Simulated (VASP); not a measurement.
# Ti2GeC (P6_3/mmc) in VASP: single point with r2SCAN

Aim: the single point of Ti2GeC with r2SCAN.

All numbers are computed with VASP 6.6.1; they aren't measurements. Logs are shortened: lines on timing, memory, paths and dates and some standing lists are left out, and cuts for length are marked.

## 1. The cell of the first run

The structure is hexagonal, space group P6_3/mmc (No. 194). The conventional cell has a = 3.116 Å, b = 3.116 Å, c = 13.026 Å, α = 90.00°, β = 90.00°, γ = 120.00°. Ti (site symmetry 3m) has 3 C at 2.14 Å and 3 Ge at 2.77 Å within 2.8 Å. Ge (site symmetry -6m2) has 6 Ti at 2.77 Å and 6 Ge at 3.12 Å and 6 C at 3.72 Å within 3.8 Å. Within 2.8 Å of C (site symmetry -3m) lie 6 Ti at 2.14 Å.

## 2. Single point, r2SCAN (13.70 Å³/atom)

POSCAR reads:

```
Ti2GeC
1.0
    3.1164231818      0.0000000000      0.0000000000
   -1.5582115909      2.6989016444      0.0000000000
    0.0000000000      0.0000000000     13.0260549062
Ti Ge C
4 2 2
Direct
    0.6666666667      0.3333333333      0.5885059356
    0.3333333333      0.6666666667      0.4114940644
    0.3333333333      0.6666666667      0.0885059356
    0.6666666667      0.3333333333      0.9114940644
    0.6666666667      0.3333333333      0.2500000000
    0.3333333333      0.6666666667      0.7500000000
    0.0000000000      0.0000000000      0.5000000000
    0.0000000000      0.0000000000      0.0000000000
```

INCAR.step1 reads:

```
SYSTEM = Ti2GeC
PREC = Accurate
ENCUT = 520
ISMEAR = 0
SIGMA = 0.1
LREAL = .FALSE.
LASPH = .TRUE.
NELM = 100
NBANDS = 52
GGA = PE
ALGO = Normal
EDIFF = 1E-4
LWAVE = .TRUE.
LCHARG = .FALSE.
```

INCAR.step2 reads:

```
SYSTEM = Ti2GeC
PREC = Accurate
ENCUT = 520
EDIFF = 1E-6
ISMEAR = 0
SIGMA = 0.1
LREAL = .FALSE.
LASPH = .TRUE.
NELM = 100
ALGO = Normal
ISIF = 2
LWAVE = .FALSE.
LCHARG = .TRUE.
METAGGA = R2SCAN
LMIXTAU = .TRUE.
LELF = .TRUE.
LVHAR = .TRUE.
NBANDS = 52
ISTART = 1
```

KPOINTS reads:

```
Automatic mesh
0
G
  15 15 4
  0 0 0
```

Potentials or basis: VASP PAW PBE potentials, release 64 (Ti_sv, Ge_d, C).

Command:

```console
$ cat potpaw_PBE.64/Ti_sv/POTCAR potpaw_PBE.64/Ge_d/POTCAR potpaw_PBE.64/C/POTCAR > POTCAR
$ cp INCAR.step1 INCAR
$ mpirun -np 1 vasp_std > vasp.out
$ cp INCAR.step2 INCAR
$ mpirun -np 1 vasp_std > vasp.out
```

OUTCAR:

```text
SYSTEM = Ti2GeC
   PREC = Accurate
   ENCUT = 520
   EDIFF = 1E-6
   ISMEAR = 0
   LREAL = .FALSE.
   LASPH = .TRUE.
   NELM = 100
   ISIF = 2
   METAGGA = R2SCAN
   ISTART = 1

 ion  position               nearest neighbor table
   1  0.667  0.333  0.589-   7 2.14   7 2.14   7 2.14   6 2.77   6 2.77   6 2.77
   2  0.333  0.667  0.411-   7 2.14   7 2.14   7 2.14   5 2.77   5 2.77   5 2.77
   3  0.333  0.667  0.089-   8 2.14   8 2.14   8 2.14   5 2.77   5 2.77   5 2.77
   4  0.667  0.333  0.911-   8 2.14   8 2.14   8 2.14   6 2.77   6 2.77   6 2.77
   5  0.667  0.333  0.250-   2 2.77   3 2.77   2 2.77   3 2.77   2 2.77   3 2.77
   6  0.333  0.667  0.750-   1 2.77   4 2.77   1 2.77   4 2.77   1 2.77   4 2.77
   7  0.000  0.000  0.500-   1 2.14   2 2.14   1 2.14   2 2.14   1 2.14   2 2.14
   8  0.000  0.000  0.000-   3 2.14   4 2.14   4 2.14   3 2.14   4 2.14   3 2.14

  LATTYP: Found a hexagonal cell.
 ALAT       =     3.1164231818
 C/A-ratio  =     4.1798093989

  Lattice vectors:

 A1 = (   3.1164231818,   0.0000000000,   0.0000000000)
 A2 = (  -1.5582115909,   2.6989016444,   0.0000000000)
 A3 = (   0.0000000000,   0.0000000000,  13.0260549062)

Analysis of symmetry for initial positions (statically):
=====================================================================
 Subroutine PRICEL returns:
 Original cell was already a primitive cell.

 Routine SETGRP: Setting up the symmetry group for a
 hexagonal supercell.

 Subroutine GETGRP returns: Found 24 space group operations
 (whereof 12 operations were pure point group operations)
 out of a pool of 24 trial point group operations.

The static configuration has the point symmetry D_3d.
 The point group associated with its full space group is D_6h.

Analysis of symmetry for dynamics (positions and initial velocities):
=====================================================================
 Subroutine PRICEL returns:
 Original cell was already a primitive cell.

 Routine SETGRP: Setting up the symmetry group for a
 hexagonal supercell.

 Subroutine GETGRP returns: Found 24 space group operations
 (whereof 12 operations were pure point group operations)
 out of a pool of 24 trial point group operations.

The dynamic configuration has the point symmetry D_3d.
 The point group associated with its full space group is D_6h.

 Subroutine INISYM returns: Found 24 space group operations
 (whereof 12 operations are pure point group operations),
 and found     1 'primitive' translations

----------------------------------------------------------------------------------------

                                     Primitive cell

  volume of cell :     109.5611

  direct lattice vectors                    reciprocal lattice vectors
     3.116423182  0.000000000  0.000000000     0.320880683  0.185260549  0.000000000
    -1.558211591  2.698901644  0.000000000     0.000000000  0.370521098  0.000000000
     0.000000000  0.000000000 13.026054906     0.000000000  0.000000000  0.076769214

  length of vectors
     3.116423182  3.116423182 13.026054906     0.370521098  0.370521098  0.076769214

  position of ions in fractional coordinates (direct lattice)
     0.666666667  0.333333333  0.588505936
     0.333333333  0.666666667  0.411494064
     0.333333333  0.666666667  0.088505936
     0.666666667  0.333333333  0.911494064
     0.666666667  0.333333333  0.250000000
     0.333333333  0.666666667  0.750000000
     0.000000000  0.000000000  0.500000000
     0.000000000  0.000000000  0.000000000

  ion indices of the primitive-cell ions
   primitive index   ion index
                 1           1
                 2           2
                 3           3
                 4           4
                 5           5
                 6           6
                 7           7
                 8           8

----------------------------------------------------------------------------------------

 KPOINTS: Automatic mesh

Automatic generation of k-mesh.
 Grid dimensions read from file:
 generate k-points for:   15   15    4

 Generating k-lattice:

  Cartesian coordinates                     Fractional coordinates (reciprocal lattice)
     0.021392046  0.012350703  0.000000000     0.066666667  0.000000000  0.000000000
     0.000000000  0.024701407  0.000000000     0.000000000  0.066666667  0.000000000
     0.000000000  0.000000000  0.019192304     0.000000000  0.000000000  0.250000000

  Length of vectors
     0.024701407  0.024701407  0.019192304

  Shift w.r.t. Gamma in fractional coordinates (k-lattice)
     0.000000000  0.000000000  0.000000000

 Subroutine IBZKPT returns following result:
 ===========================================

 Found     81 irreducible k-points:

 Following reciprocal coordinates:
            Coordinates               Weight
  0.000000  0.000000  0.000000      1.000000
  0.066667 -0.000000  0.000000      6.000000
  0.133333  0.000000  0.000000      6.000000
  0.200000  0.000000  0.000000      6.000000
  0.266667  0.000000  0.000000      6.000000
  0.333333  0.000000  0.000000      6.000000
[... 16 lines left out ...]
  0.333333  0.200000  0.000000     12.000000
  0.400000  0.200000  0.000000      6.000000
 [... further k-points ...]
   k-points           NKPTS =     81   k-points in BZ     NKDIM =     81   number of bands    NBANDS=     52
   number of dos      NEDOS =    301   number of ions     NIONS =      8
   total plane-waves  NPLWV =  56448
   dimension x,y,z NGX =    24 NGY =   24 NGZ =   98
   dimension x,y,z NGXF=    48 NGYF=   48 NGZF=  196
   ions per type =               4   2   2
   NGX,Y,Z   is equivalent  to a cutoff of  12.80, 12.80, 12.51 a.u.
   NGXF,Y,Z  is equivalent  to a cutoff of  25.61, 25.61, 25.01 a.u.
 SYSTEM =  Ti2GeC
   PREC   = accura    normal or accurate (medium, high low for compatibility)
   ISTART =      1    job   : 0-new  1-cont  2-samecut
   ICHARG =      0    charge: 1-file 2-atom 10-const
   ISPIN  =      1    spin polarized calculation?
   LNONCOLLINEAR =      F non collinear calculations
   LSORBIT =      F    spin-orbit coupling
   LASPH  =      T    aspherical Exc in radial PAW
   ENCUT  =  520.0 eV  38.22 Ry    6.18 a.u.   5.79  5.79 24.22*2*pi/ulx,y,z
   NELM   =    100;   NELMIN=  2; NELMDL=  0     # of ELM steps
   EDIFF  = 0.1E-05   stopping-criterion for ELM
   LREAL  =      F    real-space projection
[... 7 lines left out ...]
   TEBEG  =    0.0;   TEEND  =   0.0 temperature during run
   PSTRESS=    0.0 pullay stress
   NELECT =      84.0000    total number of electrons
   NUPDOWN=      -1.0000    fix difference up-down
   EMIN   =  10.00;   EMAX   =-10.00  energy-range for DOS
   EFERMI =   0.00;   METHOD = LEGACY
   ISMEAR =     0;   SIGMA  =   0.10  broadening in eV -4-tet -1-fermi 0-gaus
   EFERMI_NEDOS =   21; number of points for ismear=-14 and -15
   IALGO  =     38    algorithm
   IMIX   =      4    mixing-type and parameters
     AMIX     =   0.40;   BMIX     =  1.00
     AMIX_MAG =   1.60;   BMIX_MAG =  1.00
  volume/ion in A,a.u.               =      13.70        92.42
  Fermi-wavevector in a.u.,A,eV,Ry     =   1.498359  2.831487 30.546152  2.245079
  Thomas-Fermi vector in A             =   2.610128
   LORBIT       =      0    0 simple, 1 ext, 2 COOP (PROOUT), +10 PAW based schemes
   METAGGA = R2SCAN    functional components
   LHFCALC =     F    Hartree Fock is set to
   AEXX    =    0.0000 exact exchange contribution
   IVDW    =     0    specifies the selected vdW correction
   LEPSILON=     F    determine dielectric tensor
   LRPA    =     F    only Hartree local field effects (RPA)
 non-spin polarized calculation
 Gauss-broadening in eV      SIGMA  =   0.10
  energy-cutoff  :      520.00
  volume of cell :      109.56
 maximum number of plane-waves:      2980
 NGX is ok and might be reduce to    24
   NGX = 11   NGY = 11   NGZ = 49

 number of electron      83.9999983 magnetization

 Free energy of the ion-electron system (eV)
  ---------------------------------------------------
  ext. energy  EPLUGINS =         0.00000000
  ---------------------------------------------------
  free energy    TOTEN  =      -106.53619486 eV

  energy without entropy =     -106.51730207  energy(sigma->0) =     -106.52674847

 E-fermi :   8.7806     XC(G=0): -13.0037

 val. band max:        8.7637990544   @ k =   0.1333   0.0667   0.2500
 cond. band min:       8.7839756566   @ k =   0.1333   0.1333   0.5000
 fundamental gap:      0.0201766022
 Fermi energy:         8.7806457091

 k-point     1 :       0.0000    0.0000    0.0000
  band No.  band energies     occupation
      1     -50.6338      2.00000
      2     -50.6336      2.00000
      3     -50.5696      2.00000
      4     -50.5694      2.00000
      5     -26.0811      2.00000
      6     -26.0734      2.00000
[... 44 lines left out ...]
     51      11.1054      0.00000
     52      11.1054      0.00000

 k-point     2 :       0.0667   -0.0000    0.0000
  band No.  band energies     occupation
      1     -50.6315      2.00000
      2     -50.6313      2.00000
      3     -50.5685      2.00000
      4     -50.5683      2.00000
      5     -26.0769      2.00000
      6     -26.0694      2.00000
[... 44 lines left out ...]
     51      11.1323      0.00000
     52      11.1412      0.00000

 k-point     3 :       0.1333    0.0000    0.0000
  band No.  band energies     occupation
      1     -50.6248      2.00000
      2     -50.6246      2.00000
      3     -50.5655      2.00000
      4     -50.5653      2.00000
      5     -26.0653      2.00000
      6     -26.0585      2.00000
[... 44 lines left out ...]
     51      11.2114      0.00000
     52      11.2311      0.00000
[... 1046 lines left out ...]
 k-point    23 :       0.3333    0.2000    0.0000
  band No.  band energies     occupation
      1     -50.5690      2.00000
      2     -50.5689      2.00000
      3     -50.5517      2.00000
      4     -50.5515      2.00000
      5     -26.0203      2.00000
      6     -26.0186      2.00000
[... 44 lines left out ...]
     51      11.6008      0.00000
     52      11.6818      0.00000

 k-point    24 :       0.4000    0.2000    0.0000
  band No.  band energies     occupation
      1     -50.5655      2.00000
      2     -50.5654      2.00000
      3     -50.5524      2.00000
      4     -50.5522      2.00000
      5     -26.0196      2.00000
      6     -26.0179      2.00000
[... 44 lines left out ...]
     51      11.6046      0.00000
     52      11.6379      0.00000

 [... further k-points ...]
[... 5 lines left out ...]
  --------------------------------------------------------------------------------------
  -------------------------------------------------------------------------------------
  Total       -2.8314725     -2.8314725     -2.8706242      0.0000000     -0.0000000     -0.0000000
  in kB      -41.4063105    -41.4063105    -41.9788505      0.0000000     -0.0000000     -0.0000000
  external PRESSURE =     -41.5971572 kB  Pullay stress =       0.0000000 kB

 VOLUME and BASIS-vectors are now :
 -----------------------------------------------------------------------------
  energy-cutoff  :      520.00
  volume of cell :      109.56
      direct lattice vectors                 reciprocal lattice vectors
     3.116423182  0.000000000  0.000000000     0.320880683  0.185260549  0.000000000
    -1.558211591  2.698901644  0.000000000     0.000000000  0.370521098  0.000000000
     0.000000000  0.000000000 13.026054906     0.000000000  0.000000000  0.076769214

 POSITION                                       TOTAL-FORCE (eV/Angst)
 -----------------------------------------------------------------------------------
      1.55821      0.89963      7.66591        -0.000000      0.000000      0.074907
     -0.00000      1.79927      5.36014        -0.000000      0.000000     -0.074907
     -0.00000      1.79927      1.15288        -0.000000      0.000000      0.074907
      1.55821      0.89963     11.87317        -0.000000      0.000000     -0.074907
      1.55821      0.89963      3.25651        -0.000000      0.000000      0.000000
     -0.00000      1.79927      9.76954         0.000000     -0.000000      0.000000
      0.00000      0.00000      6.51303        -0.000000      0.000000      0.000000
      0.00000      0.00000      0.00000        -0.000000      0.000000      0.000000
 -----------------------------------------------------------------------------------
    total drift:                               -0.000000      0.000000     -0.000000

  FREE ENERGIE OF THE ION-ELECTRON SYSTEM (eV)
  ---------------------------------------------------
  free  energy   TOTEN  =      -106.5361948601 eV

  energy  without entropy=     -106.5173020701  energy(sigma->0) =     -106.52674847
```

Wall time 47 min (1 thread of Oxide Virtual Turin-like, shared host); peak memory 0.47 GiB.

Results:

```yaml
Free_energy: -106.5362 eV
Pressure: -4.2 GPa
Largest_force: 0.075 eV/Å
Band_gap_on_the_k_mesh: zero (bands 42 and 43 overlap by 1.34 eV)
```

Forces in eV/Å, atoms in the order of the input:
```
Ti   0.000  0.000  0.075
Ti   0.000  0.000 -0.075
Ti   0.000  0.000  0.075
Ti   0.000  0.000 -0.075
Ge   0.000  0.000  0.000
Ge   0.000  0.000  0.000
C    0.000  0.000  0.000
C    0.000  0.000  0.000
```

Caveat: the cell stands under tension; the PAW data sets were made with another functional, which shifts forces and pressure a little.

The gap in the log of VASP goes by the Fermi energy; the results here count the filled bands.